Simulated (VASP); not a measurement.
# A VASP study of CaCuC (PBEsol): structure first, properties next, part 5 of 5

Aim: relax CaCuC, then compute properties on the relaxed cell. The cell is invented: it takes the structure of a Materials Project entry for CaCuSi (space group 187 there), with some of its atoms replaced by other elements, volume scaled by an estimate. It may not be a known or stable phase.

VASP 6.6.1; PBEsol; plane waves and PAW (Cu, Ca_sv, C); invented cell.

Still holding for the runs below: This run has no spin polarisation. Its electron count is odd, so without a moment it is a metal by construction. The k-mesh is coarse for a metal.

So far. Step 17 (Volume scan with PBEsol, volume scale 0.98 (run 2)): The run ends at a pressure of 2.36 GPa.

## 18. Volume scan with PBEsol, volume scale 1 (run 2)

Input file INCAR:

```
SYSTEM = CaCuC
PREC = Accurate
ENCUT = 520
EDIFF = 1E-06
NELM = 100
ISMEAR = -1
SIGMA = 0.05
LREAL = .FALSE.
ALGO = Normal
GGA = PS
NBANDS = 18
LORBIT = 11
LWAVE = .FALSE.
LCHARG = .FALSE.
ISIF = 2
```

Input file POSCAR:

```
CaCuC
1.0
    3.4600546170     -0.0000000767      0.0000000000
   -1.7300269607      2.9964952586      0.0000000000
    0.0000000000      0.0000000000      4.0294331628
Cu Ca C
1 1 1
Direct
    0.6666666700      0.3333333300      0.5000000000
    0.0000000000      0.0000000000      0.0000000000
    0.3333333300      0.6666666700      0.5000000000
```

Input file KPOINTS:

```
Automatic mesh
0
Gamma
7 7 6
0 0 0
```

The projector-augmented-wave data sets are Cu, Ca_sv and C (PBE family, release 64).

On the command line:

```console
mpirun -np 1 vasp_std
```

The program printed:

```text
[... set-up lines as in an earlier step ...]
 entering main loop
       N       E                     dE             d eps       ncg     rms          rms(c)
[... 15 cycles as in an earlier step ...]
   1 F= -.15161920E+02 E0= -.15156398E+02  d E =-.110448E-01
```

Elapsed: 12 s, on 1 MPI rank of Intel Xeon 6975P-C (Granite Rapids), shared host; peak memory 0.17 GiB.

Parts of OUTCAR (step 18):

```text
[... 6 parts as in an earlier step ...]

[... 1 further part left out ...]
[key lines of the parts left out:]
E-fermi :   5.4778
```

The pressure falls from 2.36 to -0.08 GPa, so it vanishes between these two volumes.

## 19. Volume scan with PBEsol, volume scale 1.02 (run 2)

INCAR is that of step 18.

Input file POSCAR:

```
CaCuC
1.0
    3.4829695538     -0.0000000772      0.0000000000
   -1.7414844268      3.0163401764      0.0000000000
    0.0000000000      0.0000000000      4.0561189283
Cu Ca C
1 1 1
Direct
    0.6666666700      0.3333333300      0.5000000000
    0.0000000000      0.0000000000      0.0000000000
    0.3333333300      0.6666666700      0.5000000000
```

KPOINTS is that of step 18.

On the command line:

```console
mpirun -np 1 vasp_std
```

The program printed:

```text
[... set-up lines as in an earlier step ...]
 entering main loop
       N       E                     dE             d eps       ncg     rms          rms(c)
[... 15 cycles as in an earlier step ...]
   1 F= -.15156929E+02 E0= -.15151142E+02  d E =-.115739E-01
```

The job ended after 12 s (1 MPI rank; peak memory 0.18 GiB).

Parts of OUTCAR (step 19):

```text
[... 6 parts as in an earlier step ...]

[... 1 further part left out ...]
[key lines of the parts left out:]
E-fermi :   5.3105
```

The pressure falls from -0.08 to -2.14 GPa.

The run ends at a pressure of -2.14 GPa.

## 20. Volume scan with PBEsol, volume scale 1.04 (run 2)

INCAR is that of step 19.

Input file POSCAR:

```
CaCuC
1.0
    3.5055868729     -0.0000000777      0.0000000000
   -1.7527930841      3.0359273498      0.0000000000
    0.0000000000      0.0000000000      4.0824581010
Cu Ca C
1 1 1
Direct
    0.6666666700      0.3333333300      0.5000000000
    0.0000000000      0.0000000000      0.0000000000
    0.3333333300      0.6666666700      0.5000000000
```

KPOINTS is that of step 19.

On the command line:

```console
mpirun -np 1 vasp_std
```

The program printed:

```text
[... set-up lines as in an earlier step ...]
 entering main loop
       N       E                     dE             d eps       ncg     rms          rms(c)
[... 15 cycles as in an earlier step ...]
   1 F= -.15141387E+02 E0= -.15135340E+02  d E =-.120949E-01
```

It took 12 s on 1 MPI rank; peak memory 0.18 GiB.

Parts of OUTCAR (step 20):

```text
[... 6 parts as in an earlier step ...]

[... 1 further part left out ...]
[key lines of the parts left out:]
E-fermi :   5.1491
```

The pressure falls from -2.14 to -4.06 GPa.

The run ends at a pressure of -4.06 GPa.

## 21. Volume scan with PBEsol, volume scale 1.06 (run 2)

INCAR is that of step 20.

Input file POSCAR:

```
CaCuC
1.0
    3.5279160538     -0.0000000782      0.0000000000
   -1.7639576723      3.0552649880      0.0000000000
    0.0000000000      0.0000000000      4.1084617199
Cu Ca C
1 1 1
Direct
    0.6666666700      0.3333333300      0.5000000000
    0.0000000000      0.0000000000      0.0000000000
    0.3333333300      0.6666666700      0.5000000000
```

KPOINTS is that of step 20.

On the command line:

```console
mpirun -np 1 vasp_std
```

The program printed:

```text
[... set-up lines as in an earlier step ...]
 entering main loop
       N       E                     dE             d eps       ncg     rms          rms(c)
[... 15 cycles as in an earlier step ...]
   1 F= -.15116421E+02 E0= -.15110126E+02  d E =-.125899E-01
```

Elapsed: 12 s, on 1 MPI rank; peak memory 0.18 GiB.

OUTCAR, selected parts (step 21):

```text
[... 6 parts as in an earlier step ...]

[... 1 further part left out ...]
[key lines of the parts left out:]
E-fermi :   4.9929
```

The pressure falls from -4.06 to -5.78 GPa.

The run ends at a pressure of -5.78 GPa.

## 22. Side by side

Times are for 1 MPI rank of Intel Xeon 6975P-C (Granite Rapids), shared host. The series side by side:

| no. | volume scale | energy above the lowest point (meV/atom) | pressure (GPa) | time | memory (GiB) |
| --- | --- | --- | --- | --- | --- |
| 1 | 0.94 | 20.06 | 8.033 | 12 s | 0.17 |
| 2 | 0.94 | 20.06 | 8.033 | 12 s | 0.17 |
| 3 | 0.96 | 8.68 | 5.068 | 12 s | 0.17 |
| 4 | 0.96 | 8.68 | 5.068 | 12 s | 0.17 |
| 5 | 0.98 | 2.16 | 2.359 | 12 s | 0.17 |
| 6 | 0.98 | 2.16 | 2.359 | 12 s | 0.17 |
| 7 | 1 | 0 | -0.08385 | 12 s | 0.18 |
| 8 | 1 | 0 | -0.08385 | 12 s | 0.17 |
| 9 | 1.02 | 1.75 | -2.139 | 12 s | 0.17 |
| 10 | 1.02 | 1.75 | -2.139 | 12 s | 0.18 |
| 11 | 1.04 | 7.02 | -4.059 | 12 s | 0.18 |
| 12 | 1.04 | 7.02 | -4.059 | 12 s | 0.18 |
| 13 | 1.06 | 15.42 | -5.782 | 12 s | 0.18 |
| 14 | 1.06 | 15.42 | -5.782 | 12 s | 0.18 |

## 23. Fit for PBEsol

This step: Birch-Murnaghan fit, PBEsol; plane waves and PAW; invented cell (VASP 6.6.1).

This step runs nothing: it gathers the runs above.

Energy above the fitted minimum against volume:

| volume (Å³/atom) | energy above the fitted minimum (eV/atom) |
| --- | --- |
| 13.090 | 0.0201 |
| 13.369 | 0.00868 |
| 13.647 | 0.00216 |
| 13.926 | 1.9e-6 |
| 14.204 | 0.00175 |
| 14.483 | 0.00702 |
| 14.761 | 0.0154 |

The fitted volume lies +0.07 % from the relaxed one.

## 24. Band structure (PBEsol), changed input

This step: PBEsol; plane waves and PAW (Cu, Ca_sv, C); invented cell (VASP 6.6.1).

Levels along the symmetry lines show where the bands peak and cross; KPOINTS_OPT computes them in the converged potential. Some settings are moved from the usual, to see what they do.

INCAR, as its differences from that of step 21:

```diff
@@ -10,3 +10,3 @@
 GGA = PS
-NBANDS = 18
+NBANDS = 25
 LORBIT = 11
@@ -14,2 +14,2 @@
 LCHARG = .FALSE.
-ISIF = 2
+NELECT = 24.98
```

Input file POSCAR:

```
CaCuC
1.0
    3.4600546170     -0.0000000767      0.0000000000
   -1.7300269607      2.9964952586      0.0000000000
    0.0000000000      0.0000000000      4.0294331628
Cu Ca C
1 1 1
Direct
    0.6666666700      0.3333333300      0.5000000000
    0.0000000000      0.0000000000      0.0000000000
    0.3333333300      0.6666666700      0.5000000000
```

KPOINTS is that of step 21.

Input file KPOINTS_OPT:

```
Line mode
16
Line-mode
Reciprocal
  0.00000000   0.00000000   0.00000000 GAMMA
  0.50000000   0.00000000   0.00000000 M

  0.50000000   0.00000000   0.00000000 M
  0.33333333   0.33333333   0.00000000 K

  0.33333333   0.33333333   0.00000000 K
  0.00000000   0.00000000   0.00000000 GAMMA

  0.00000000   0.00000000   0.00000000 GAMMA
  0.00000000   0.00000000   0.50000000 A

  0.00000000   0.00000000   0.50000000 A
  0.50000000   0.00000000   0.50000000 L

  0.50000000   0.00000000   0.50000000 L
  0.33333333   0.33333333   0.50000000 H

  0.33333333   0.33333333   0.50000000 H
  0.00000000   0.00000000   0.50000000 A

  0.50000000   0.00000000   0.50000000 L
  0.50000000   0.00000000   0.00000000 M

  0.33333333   0.33333333   0.00000000 K
  0.33333333   0.33333333   0.50000000 H
```

On the command line:

```console
mpirun -np 1 vasp_std
```

The program printed:

```text
[... set-up lines as in an earlier step ...]
 entering main loop
       N       E                     dE             d eps       ncg     rms          rms(c)
DAV:   1     0.184038440587E+03    0.18404E+03   -0.11365E+04  1648   0.127E+03
DAV:   2    -0.700160394486E+01   -0.19104E+03   -0.17887E+03  1676   0.300E+02
DAV:   3    -0.195796839498E+02   -0.12578E+02   -0.11949E+02  1899   0.775E+01
DAV:   4    -0.201735599087E+02   -0.59388E+00   -0.58996E+00  2278   0.147E+01
DAV:   5    -0.201872911681E+02   -0.13731E-01   -0.13729E-01  2015   0.222E+00BRMIX: very serious problems
 the old and the new charge density differ
 old charge density:    25.00000 new   24.98000
    0.208E+01
DAV:   6    -0.254283930295E+02   -0.52411E+01   -0.13898E+02  2086   0.193E+02    0.175E+01
DAV:   7    -0.159686030849E+02    0.94598E+01   -0.18233E+01  1880   0.754E+01    0.588E+00
DAV:   8    -0.152741839400E+02    0.69442E+00   -0.29766E+00  2201   0.335E+01    0.161E+00
DAV:   9    -0.153116934341E+02   -0.37509E-01   -0.49818E-01  2431   0.124E+01    0.148E+00
DAV:  10    -0.152704858513E+02    0.41208E-01   -0.11453E-01  2084   0.761E+00    0.138E-01
DAV:  11    -0.152712699104E+02   -0.78406E-03   -0.11539E-02  2511   0.725E-01    0.870E-02
DAV:  12    -0.152713301455E+02   -0.60235E-04   -0.37872E-04  2554   0.241E-01    0.729E-02
DAV:  13    -0.152712563748E+02    0.73771E-04   -0.35375E-04  2139   0.363E-01    0.957E-03
DAV:  14    -0.152712561929E+02    0.18187E-06   -0.16798E-05  2080   0.304E-02    0.715E-03
DAV:  15    -0.152712550852E+02    0.11077E-05   -0.41334E-06  1764   0.379E-02    0.111E-03
DAV:  16    -0.152712550999E+02   -0.14689E-07   -0.33736E-07   882   0.375E-03
   1 F= -.15271255E+02 E0= -.15266229E+02  d E =-.100532E-01
 Start KPOINTS_OPT (optional k-point list driver)
k-point batch [1-32\144]
       N       E                     dE             ncg
DAV:   1     0.179013597021E+04   -0.19291E+05     1664
DAV:   2    -0.411127458839E+04   -0.59014E+04     1698
DAV:   3    -0.450088683388E+04   -0.38961E+03     1931
DAV:   4    -0.451721375653E+04   -0.16327E+02     2245
DAV:   5    -0.451753441522E+04   -0.32066E+00     2022
DAV:   6    -0.451754890326E+04   -0.14488E-01     2232
DAV:   7    -0.451754904044E+04   -0.13718E-03     2088
DAV:   8    -0.451754904272E+04   -0.22783E-05     1487
DAV:   9    -0.451754904280E+04   -0.84964E-07     1135
[...]
k-point batch [129-144\144]
       N       E                     dE             ncg
DAV:   1     0.159217151421E+05   -0.15083E+05      824
DAV:   2     0.129581414772E+05   -0.29636E+04      883
DAV:   3     0.127621630710E+05   -0.19598E+03      908
DAV:   4     0.127545679001E+05   -0.75952E+01     1151
DAV:   5     0.127543793326E+05   -0.18857E+00     1000
DAV:   6     0.127543710029E+05   -0.83298E-02     1113
DAV:   7     0.127543709548E+05   -0.48103E-04      999
DAV:   8     0.127543709539E+05   -0.83900E-06      686
```

The job ended after 46 s (1 MPI rank; peak memory 0.21 GiB).

From OUTCAR (step 24):

```text
NELECT = 24.98

 ion  position               nearest neighbor table
   1  0.667  0.333  0.500-   3 2.00   3 2.00   3 2.00   2 2.84   2 2.84   2 2.84   2 2.84   2 2.84
                             2 2.84
   2  0.000  0.000  0.000-   1 2.84   1 2.84   1 2.84   1 2.84   1 2.84   1 2.84
   3  0.333  0.667  0.500-   1 2.00   1 2.00   1 2.00

 E-fermi :   5.4557

 k-point     1 :       0.0000    0.0000    0.0000
  band No.  band energies     occupation
    ...
      7       0.6192      2.00000
      8       1.3142      2.00000
      9       2.0198      2.00000
     10       2.0198      2.00000
     11       4.0845      2.00000
     12       6.6564      0.00000
     13       6.7882      0.00000
     14       6.7882      0.00000
     15       8.8739      0.00000
     16      10.2717      0.00000
    ...

  Total       -0.2052158     -0.2052158     -0.1041402     -0.0000000     -0.0000000      0.0000000
  in kB       -7.8701099     -7.8701100     -3.9938206     -0.0000007     -0.0000000      0.0000000
  external PRESSURE =      -6.5780135 kB  Pullay stress =       0.0000000 kB

 POSITION                                       TOTAL-FORCE (eV/Angst)
 -----------------------------------------------------------------------------------
      1.73003      0.99883      2.01472         0.000000      0.000000      0.000000
      0.00000      0.00000      0.00000        -0.000000     -0.000000      0.000000
      0.00000      1.99766      2.01472        -0.000000      0.000000      0.000000
 -----------------------------------------------------------------------------------
    total drift:                               -0.000003      0.000002      0.000000

  FREE ENERGIE OF THE ION-ELECTRON SYSTEM (eV)
  ---------------------------------------------------
  free  energy   TOTEN  =       -15.2712550999 eV

  energy  without entropy=      -15.2612019137  energy(sigma->0) =      -15.26622851

[... 7 parts as in an earlier step ...]

[... 9 further parts left out ...]
```

The run converged; its settings lie outside those of the reference runs, so its numbers are set aside.

Settings moved from the usual: NELECT = 24.98.

NELECT differs from the neutral count, so the cell is charged against a uniform background: another system, not a numerical setting.

## 25. Summary of results

| Property | Result |
| --- | --- |
| relaxed volume | 13.93 Å³/atom |
| relaxed conventional cell a, b, c | 3.460, 3.460, 4.029 Å; angles 90.0, 90.0, 120.0° |
| space group after relaxing, within 0.02 Å | P-6m2 (No. 187) |
| band gap | none, a metal |
| DOS at the Fermi level | 1.19 states/eV/cell |
| bulk modulus from the fit | 112 GPa |
| volume from the fit | 13.9 Å³/atom |

In words: With PBEsol, CaCuC relaxes to 13.93 Å³/atom in space group P-6m2 (held by the symmetry of the run), comes out as a metal and has a bulk modulus of 112 GPa at fixed shape and positions, an upper bound. Band structure (PBEsol): Of the bands kept, 2 cross the Fermi level on this path. The k-sampling is coarse for a metal, so the Fermi level, pressures and the shape of the cell carry errors. With an odd electron count and no spin the cell is a metal by construction. No search among competing phases was made. All values are for a static lattice at zero temperature.

[Lines on the potential files, build, host, timing and source positions are cut from VASP's logs without a mark.]

[Logs are printed without paths, hosts, clocks, repeated set-up lines and the standing remarks that a program may print on its own settings, such as how far it seeks lower states.]

[Hosts, paths, dates, database ids (printed as entryN), source tags and the programs' standing remarks are cut or masked in the printed files.]

[A measured line is paired with the nearest computed mode of its activity, which favours agreement.]

[In band tables of VASP the shares of atoms and orbitals are scaled to a sum of 1 inside the atoms' spheres.]
